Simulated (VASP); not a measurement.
# Y2C (R-3m) in VASP: further runs, part 2 of 2

VASP 6.6.1. Earlier steps stand in the parts before.

## (3) Single point, PBEsol

Contents of INCAR:

```
SYSTEM = Y2C
PREC = Accurate ; ENCUT = 520
EDIFF = 1E-7 ; ISMEAR = 1
SIGMA = 0.1 ; LREAL = .False.
LASPH = .True. ; NELM = 60
ALGO = Normal ; ISIF = 2
LWAVE = .False. ; LCHARG = .False.
GGA = PS ; NBANDS = 20
```

Contents of KPOINTS:

```
regular mesh
0
Gamma
  9 9 9
  0 0 0
```

Contents of POSCAR:

```
Y2C
1.0
    1.7613751734      1.0169304305      6.0513889812
   -1.7613751734      1.0169304305      6.0513889812
    0.0000000000     -2.0338608610      6.0513889812
Y C
2 1
Direct
    0.2599999409      0.2599999409      0.2599999409
    0.7400000591      0.7400000591      0.7400000591
    0.0000000000      0.0000000000      0.0000000000
```

Potentials or basis: VASP PAW PBE potentials, release 64 (Y_sv, C).

On the command line:

```
$ cat potpaw_PBE.64/Y_sv/POTCAR potpaw_PBE.64/C/POTCAR > POTCAR
$ mpirun -np 1 vasp_std > vasp.out
```

OUTCAR:

```text
SYSTEM = Y2C
   PREC = Accurate
   ENCUT = 520
   EDIFF = 1E-7
   ISMEAR = 1
   LREAL = .False.
   LASPH = .True.
   NELM = 60
   ISIF = 2
   GGA = PS

 ion  position               nearest neighbor table
   1  0.260  0.260  0.260-   3 2.43   3 2.43   3 2.43   2 3.35   2 3.35   2 3.35   2 3.95   2 3.95
                             2 3.95
   2  0.740  0.740  0.740-   3 2.43   3 2.43   3 2.43   1 3.35   1 3.35   1 3.35   1 3.95   1 3.95
                             1 3.95
   3  0.000  0.000  0.000-   2 2.43   1 2.43   2 2.43   2 2.43   1 2.43   1 2.43

  LATTYP: Found a trigonal (rhomboedric) cell.
 ALAT       =     6.3840346650
 COS(alpha) =     0.8477549210

  Lattice vectors:

 A1 = (   1.7613751734,   1.0169304305,   6.0513889812)
 A2 = (  -1.7613751734,   1.0169304305,   6.0513889812)
 A3 = (   0.0000000000,  -2.0338608610,   6.0513889812)

Analysis of symmetry for initial positions (statically):
=====================================================================
 Subroutine PRICEL returns:
 Original cell was already a primitive cell.

 Routine SETGRP: Setting up the symmetry group for a
 trigonal (rhombohedral) supercell.

 Subroutine GETGRP returns: Found 12 space group operations
 (whereof 12 operations were pure point group operations)
 out of a pool of 12 trial point group operations.

The static configuration has the point symmetry D_3d.

Analysis of symmetry for dynamics (positions and initial velocities):
=====================================================================
 Subroutine PRICEL returns:
 Original cell was already a primitive cell.

 Routine SETGRP: Setting up the symmetry group for a
 trigonal (rhombohedral) supercell.

 Subroutine GETGRP returns: Found 12 space group operations
 (whereof 12 operations were pure point group operations)
 out of a pool of 12 trial point group operations.

The dynamic configuration has the point symmetry D_3d.

 Subroutine INISYM returns: Found 12 space group operations
 (whereof 12 operations are pure point group operations),
 and found     1 'primitive' translations

----------------------------------------------------------------------------------------

                                     Primitive cell

  volume of cell :      65.0353

  direct lattice vectors                    reciprocal lattice vectors
     1.761375173  1.016930430  6.051388981     0.283869108  0.163891906  0.055083772
    -1.761375173  1.016930430  6.051388981    -0.283869108  0.163891906  0.055083772
     0.000000000 -2.033860861  6.051388981     0.000000000 -0.327783812  0.055083772

  length of vectors
     6.384034665  6.384034665  6.384034665     0.332379978  0.332379978  0.332379978

  position of ions in fractional coordinates (direct lattice)
     0.259999941  0.259999941  0.259999941
     0.740000059  0.740000059  0.740000059
     0.000000000  0.000000000  0.000000000

  ion indices of the primitive-cell ions
   primitive index   ion index
                 1           1
                 2           2
                 3           3

----------------------------------------------------------------------------------------

 KPOINTS: regular mesh

Automatic generation of k-mesh.
 Grid dimensions read from file:
 generate k-points for:    9    9    9

 Generating k-lattice:

  Cartesian coordinates                     Fractional coordinates (reciprocal lattice)
     0.031541012  0.018210212  0.006120419     0.111111111  0.000000000  0.000000000
    -0.031541012  0.018210212  0.006120419     0.000000000  0.111111111  0.000000000
     0.000000000 -0.036420424  0.006120419     0.000000000  0.000000000  0.111111111

  Length of vectors
     0.036931109  0.036931109  0.036931109

  Shift w.r.t. Gamma in fractional coordinates (k-lattice)
     0.000000000  0.000000000  0.000000000

 Subroutine IBZKPT returns following result:
 ===========================================

 Found     85 irreducible k-points:

 Following reciprocal coordinates:
            Coordinates               Weight
  0.000000  0.000000  0.000000      1.000000
  0.111111 -0.000000  0.000000      6.000000
  0.222222 -0.000000  0.000000      6.000000
  0.333333  0.000000  0.000000      6.000000
  0.444444 -0.000000  0.000000      6.000000
  0.111111  0.111111  0.000000      6.000000
[... 16 lines left out ...]
 -0.333333  0.333333  0.000000      6.000000
  0.444444  0.444444 -0.000000      6.000000
 [... further k-points ...]
   k-points           NKPTS =     85   k-points in BZ     NKDIM =     85   number of bands    NBANDS=     20
   number of dos      NEDOS =    301   number of ions     NIONS =      3
   total plane-waves  NPLWV = 110592
   dimension x,y,z NGX =    48 NGY =   48 NGZ =   48
   dimension x,y,z NGXF=    96 NGYF=   96 NGZF=   96
   ions per type =               2   1
   NGX,Y,Z   is equivalent  to a cutoff of  12.50, 12.50, 12.50 a.u.
   NGXF,Y,Z  is equivalent  to a cutoff of  25.00, 25.00, 25.00 a.u.
 SYSTEM =  Y2C
   PREC   = accura    normal or accurate (medium, high low for compatibility)
   ISTART =      0    job   : 0-new  1-cont  2-samecut
   ICHARG =      2    charge: 1-file 2-atom 10-const
   ISPIN  =      1    spin polarized calculation?
   LNONCOLLINEAR =      F non collinear calculations
   LSORBIT =      F    spin-orbit coupling
   LASPH  =      T    aspherical Exc in radial PAW
   ENCUT  =  520.0 eV  38.22 Ry    6.18 a.u.  11.87 11.87 11.87*2*pi/ulx,y,z
   NELM   =     60;   NELMIN=  2; NELMDL= -5     # of ELM steps
   EDIFF  = 0.1E-06   stopping-criterion for ELM
   LREAL  =      F    real-space projection
   EDIFFG = 0.1E-05   stopping-criterion for IOM
   NSW    =      0    number of steps for IOM
   IBRION =     -1    ionic relax: 0-MD 1-quasi-New 2-CG
   NFREE  =      0    steps in history (QN), initial steepest desc. (CG)
   ISIF   =      2    stress and relaxation
   ISYM   =      2    0-nonsym 1-usesym 2-fastsym
   POTIM  = 0.5000    time-step for ionic-motion
   TEBEG  =    0.0;   TEEND  =   0.0 temperature during run
   PSTRESS=    0.0 pullay stress
   NELECT =      26.0000    total number of electrons
   NUPDOWN=      -1.0000    fix difference up-down
   EMIN   =  10.00;   EMAX   =-10.00  energy-range for DOS
   EFERMI =   0.00;   METHOD = LEGACY
   ISMEAR =     1;   SIGMA  =   0.10  broadening in eV -4-tet -1-fermi 0-gaus
   EFERMI_NEDOS =   21; number of points for ismear=-14 and -15
   IALGO  =     38    algorithm
   IMIX   =      4    mixing-type and parameters
     AMIX     =   0.40;   BMIX     =  1.00
     AMIX_MAG =   1.60;   BMIX_MAG =  1.00
  volume/ion in A,a.u.               =      21.68       146.29
  Fermi-wavevector in a.u.,A,eV,Ry     =   1.206006  2.279021 19.789000  1.454450
  Thomas-Fermi vector in A             =   2.341686
   LORBIT       =      0    0 simple, 1 ext, 2 COOP (PROOUT), +10 PAW based schemes
   GGA     = PS    functional components
   LHFCALC =     F    Hartree Fock is set to
   AEXX    =    0.0000 exact exchange contribution
   IVDW    =     0    specifies the selected vdW correction
   LEPSILON=     F    determine dielectric tensor
   LRPA    =     F    only Hartree local field effects (RPA)
 non-spin polarized calculation
 Methfessel and Paxton  Order N= 1 SIGMA  =   0.10
  energy-cutoff  :      520.00
  volume of cell :       65.04
 maximum number of plane-waves:      1786
   NGX = 23   NGY = 23   NGZ = 23

 number of electron      26.0000001 magnetization

 Free energy of the ion-electron system (eV)
  ---------------------------------------------------
  ext. energy  EPLUGINS =         0.00000000
  ---------------------------------------------------
  free energy    TOTEN  =       -24.26079072 eV

  energy without entropy =      -24.26040970  energy(sigma->0) =      -24.26066371

 E-fermi :   3.4747     XC(G=0): -10.1472

 val. band max:        3.4720029809   @ k =   0.4444  -0.0000   0.0000
 cond. band min:       3.4813360297   @ k =   0.4444   0.4444  -0.0000
 fundamental gap:      0.0093330487
 Fermi energy:         3.4747409508

 k-point     1 :       0.0000    0.0000    0.0000
  band No.  band energies     occupation
      1     -38.2721      2.00000
      2     -38.1804      2.00000
      3     -18.7438      2.00000
      4     -18.0875      2.00000
      5     -18.0875      2.00000
      6     -18.0078      2.00000
[... 12 lines left out ...]
     19       7.7992      0.00000
     20       8.5010      0.00000
[... 507 lines left out ...]
 k-point    24 :       0.4444    0.4444   -0.0000
  band No.  band energies     occupation
      1     -38.1839      2.00000
      2     -38.1511      2.00000
      3     -18.7939      2.00000
      4     -18.6748      2.00000
      5     -18.2725      2.00000
      6     -18.2611      2.00000
[... 12 lines left out ...]
     19       9.1550      0.00000
     20       9.2958      0.00000

 [... further k-points ...]
[... 5 lines left out ...]
  --------------------------------------------------------------------------------------
  -------------------------------------------------------------------------------------
  Total        0.9204251      0.9204251      0.7912766      0.0000000      0.0000000      0.0000000
  in kB       22.6751200     22.6751200     19.4934831      0.0000000      0.0000000      0.0000000
  external PRESSURE =      21.6145743 kB  Pullay stress =       0.0000000 kB

 VOLUME and BASIS-vectors are now :
 -----------------------------------------------------------------------------
  energy-cutoff  :      520.00
  volume of cell :       65.04
      direct lattice vectors                 reciprocal lattice vectors
     1.761375173  1.016930430  6.051388981     0.283869108  0.163891906  0.055083772
    -1.761375173  1.016930430  6.051388981    -0.283869108  0.163891906  0.055083772
     0.000000000 -2.033860861  6.051388981     0.000000000 -0.327783812  0.055083772

 POSITION                                       TOTAL-FORCE (eV/Angst)
 -----------------------------------------------------------------------------------
      0.00000      0.00000      4.72008         0.000000     -0.000000     -0.142441
      0.00000      0.00000     13.43408         0.000000     -0.000000      0.142441
      0.00000      0.00000      0.00000        -0.000000      0.000000     -0.000000
 -----------------------------------------------------------------------------------
    total drift:                                0.000000      0.000000     -0.000000

  FREE ENERGIE OF THE ION-ELECTRON SYSTEM (eV)
  ---------------------------------------------------
  free  energy   TOTEN  =       -24.2607907225 eV

  energy  without entropy=      -24.2604096987  energy(sigma->0) =      -24.26066371
```

OSZICAR:

```text
N       E                     dE             d eps       ncg     rms          rms(c)
DAV:   1     0.109370067216E+03    0.10937E+03   -0.13350E+04  3400   0.126E+03
DAV:   2    -0.202034131847E+02   -0.12957E+03   -0.12592E+03  4320   0.280E+02
DAV:   3    -0.297742386483E+02   -0.95708E+01   -0.94871E+01  5564   0.529E+01
DAV:   4    -0.302053684929E+02   -0.43113E+00   -0.43006E+00  4716   0.101E+01
DAV:   5    -0.302139650592E+02   -0.85966E-02   -0.85947E-02  4780   0.135E+00    0.454E+01
DAV:   6    -0.243918493836E+02    0.58221E+01   -0.42763E+01  3740   0.250E+01    0.362E+01
DAV:   7    -0.242734129882E+02    0.11844E+00   -0.27802E+00  4268   0.756E+00    0.212E+01
DAV:   8    -0.242683312105E+02    0.50818E-02   -0.29779E-01  4552   0.335E+00    0.296E+00
DAV:   9    -0.242619575967E+02    0.63736E-02   -0.85567E-02  4352   0.141E+00    0.109E+00
DAV:  10    -0.242608227804E+02    0.11348E-02   -0.71984E-03  4112   0.476E-01    0.373E-01
DAV:  11    -0.242608134995E+02    0.92809E-05   -0.62269E-04  5000   0.170E-01    0.109E-01
DAV:  12    -0.242607911928E+02    0.22307E-04   -0.27334E-04  5080   0.839E-02    0.149E-02
DAV:  13    -0.242607914399E+02   -0.24708E-06   -0.14740E-05  4276   0.191E-02    0.198E-02
DAV:  14    -0.242607906930E+02    0.74686E-06   -0.18371E-06  4112   0.986E-03    0.169E-03
DAV:  15    -0.242607907225E+02   -0.29505E-07   -0.54126E-08  2776   0.138E-03
   1 F= -.24260791E+02 E0= -.24260664E+02  d E =-.381024E-03
```

stdout:

```text
POSCAR found type information on POSCAR Y C
 POSCAR found :  2 types and       3 ions
 scaLAPACK will be used
 -----------------------------------------------------------------------------
|                                                                             |
|                                                                             |
|     You enforced a specific xc type in the INCAR file but a different       |
|     I HOPE YOU KNOW WHAT YOU ARE DOING!                                     |
|                                                                             |
 -----------------------------------------------------------------------------

 LDA part: xc-table for (Slater+PW92), standard interpolation
 POSCAR, INCAR and KPOINTS ok, starting setup
 FFT: planning ... GRIDC
 FFT: planning ... GRID_SOFT
 FFT: planning ... GRID
 WAVECAR not read
 entering main loop
```

It took 4.8 min on 1 thread of Intel Xeon Platinum 8259CL at 2.50GHz (Skylake/Cascade Lake), shared host; peak memory 0.4 GiB.

What came out:

| Quantity | Value |
| --- | --- |
| Free energy | -24.2608 eV |
| Pressure | 2.2 GPa |
| Largest force | 0.142 eV/Å |
| Band gap on the k mesh | zero (bands 13 and 14 overlap by 0.36 eV) |

Forces on the atoms (eV/Å):
```
Y    0.000  0.000 -0.142
Y    0.000  0.000  0.142
C    0.000  0.000  0.000
```

Caveat: the PAW data sets were made with another functional, which shifts forces and pressure a little.

## (4) Relaxation of cell and atoms, LDA

This run uses another cell than the first one, of 22.71 Å³/atom.

Contents of INCAR:

```
SYSTEM = Y2C
PREC = Accurate
ENCUT = 600
EDIFF = 1E-6
ISMEAR = 1
SIGMA = 0.1
LREAL = .FALSE.
LASPH = .TRUE.
NELM = 60
ALGO = Normal
ISIF = 3
LWAVE = .FALSE.
LCHARG = .FALSE.
IBRION = 2
NSW = 60
EDIFFG = -0.01
```

Contents of KPOINTS:

```
regular mesh
0
G
  6 6 6
  0 0 0
```

Contents of POSCAR:

```
Y2C
1.0
    1.8124150000      1.0463982900      5.9880000000
   -1.8124150000      1.0463982900      5.9880000000
    0.0000000000     -2.0927965800      5.9880000000
Y C
2 1
Direct
    0.2579300000      0.2579300000      0.2579300000
    0.7420700000      0.7420700000      0.7420700000
    0.0000000000      0.0000000000      0.0000000000
```

Potentials or basis: VASP PAW LDA potentials, release 64 (Y_sv, C).

On the command line:

```
$ cat potpaw_LDA.64/Y_sv/POTCAR potpaw_LDA.64/C/POTCAR > POTCAR
$ mpirun -np 1 vasp_std > vasp.out
```

It took 19 min on 1 thread of Intel Xeon Platinum 8259CL at 2.50GHz (Skylake/Cascade Lake), shared host; peak memory 0.38 GiB.

It converged, with:

```
Free energy                           : -24.9923 eV
Relaxed volume                        : 21.65 Å³/atom
Relaxed cell                          : a = 6.381 Å, b = 6.381 Å, c = 6.381 Å, α = 32.03°, β = 32.03°, γ = 32.03°
Space group after relaxing (to 0.1 Å) : R-3m (No. 166)
Energy gained by relaxing             : 29.4 meV/atom
Ionic steps                           : 9
Pressure after relaxing               : 0.0 GPa
Largest force after relaxing          : 0.004 eV/Å
Band gap on the k mesh                : zero (bands 13 and 14 overlap by 0.18 eV)
```

Forces in eV/Å, atoms in the order of the input:
```
Y    0.000  0.000  0.004
Y    0.000  0.000 -0.004
C    0.000  0.000  0.000
```

The path:
```
step  energy change (eV)  largest force (eV/Å)  pressure (GPa)  volume (Å³)
   1              0.0000                0.6315           -4.96        68.14
   2             -0.0286                0.5583            5.15        61.44
   3             -0.0768                0.0078            0.29        64.30
   4             -0.0849                0.1237            0.18        64.34
   5             -0.0854                0.1607            0.15        64.35
   6             -0.0874                0.0764            0.18        64.54
   7             -0.0882                0.0170            0.23        64.76
   8             -0.0881                0.0294           -0.26        65.14
   9             -0.0883                0.0042            0.02        64.94
```

Final structure:
```cif
data_structure
_symmetry_space_group_name_H-M 'P 1'
_symmetry_Int_Tables_number 1
_cell_length_a 6.3805
_cell_length_b 6.3805
_cell_length_c 6.3805
_cell_angle_alpha 32.034
_cell_angle_beta 32.034
_cell_angle_gamma 32.034
_cell_volume 64.94
loop_
_atom_site_label
_atom_site_type_symbol
_atom_site_fract_x
_atom_site_fract_y
_atom_site_fract_z
_atom_site_occupancy
Y1 Y 0.25994 0.25994 0.25994 1
Y2 Y 0.74006 0.74006 0.74006 1
C1 C 0.00000 0.00000 0.00000 1
```

Levels at points of the mesh, in eV from the Fermi level:
```
           k point  band 9  band 10  band 11  band 12  band 13  band 14  band 15  band 16  band 17
(0.00, 0.00, 0.00)   -9.13    -3.58    -1.90    -1.39    -1.39     2.02     2.17     2.17     4.07
(0.50, 0.00, 0.00)   -8.41    -2.98    -1.61    -1.17    -0.39    -0.02     0.90     3.54     3.97
(0.50, 0.50, 0.00)   -8.43    -3.33    -1.48    -1.28    -0.59     0.02     1.46     3.74     4.59
(0.50, 0.50, 0.50)   -8.98    -4.11    -1.34    -1.34    -0.79     0.92     2.34     2.34     3.96
```

LDA usually gives volumes a few per cent too small. Zero-point motion and thermal expansion aren't in these numbers.

## (5) The runs side by side

```csv
task,level,potentials or basis,cell,k mesh,cutoff (eV),gap on the mesh (eV),pressure (GPa)
single point,LDA,"VASP PAW LDA potentials, release 64 (Y_sv, C)","a = 6.384 Å, angles 32.0°, 3 atoms, atomic positions A",6 × 6 × 6,520,none,0.0
single point,PBEsol,"VASP PAW PBE potentials, release 64 (Y_sv, C)","a = 6.384 Å, angles 32.0°, 3 atoms, atomic positions A",9 × 9 × 9,520,none,2.2
relaxation of cell and atoms,LDA,"VASP PAW LDA potentials, release 64 (Y_sv, C)","relaxed from a = 6.343 Å, angles 33.2°, 3 atoms, atomic positions B",6 × 6 × 6,600,none,0.0
```

Alike in all rows: no spin polarisation; smearing methfessel-paxton 0.1 eV.

Caveats: the PAW data sets were made with another functional, which shifts forces and pressure a little (at least some runs).

Total energies depend on the potentials used, so only differences within one code and one set of settings carry meaning.
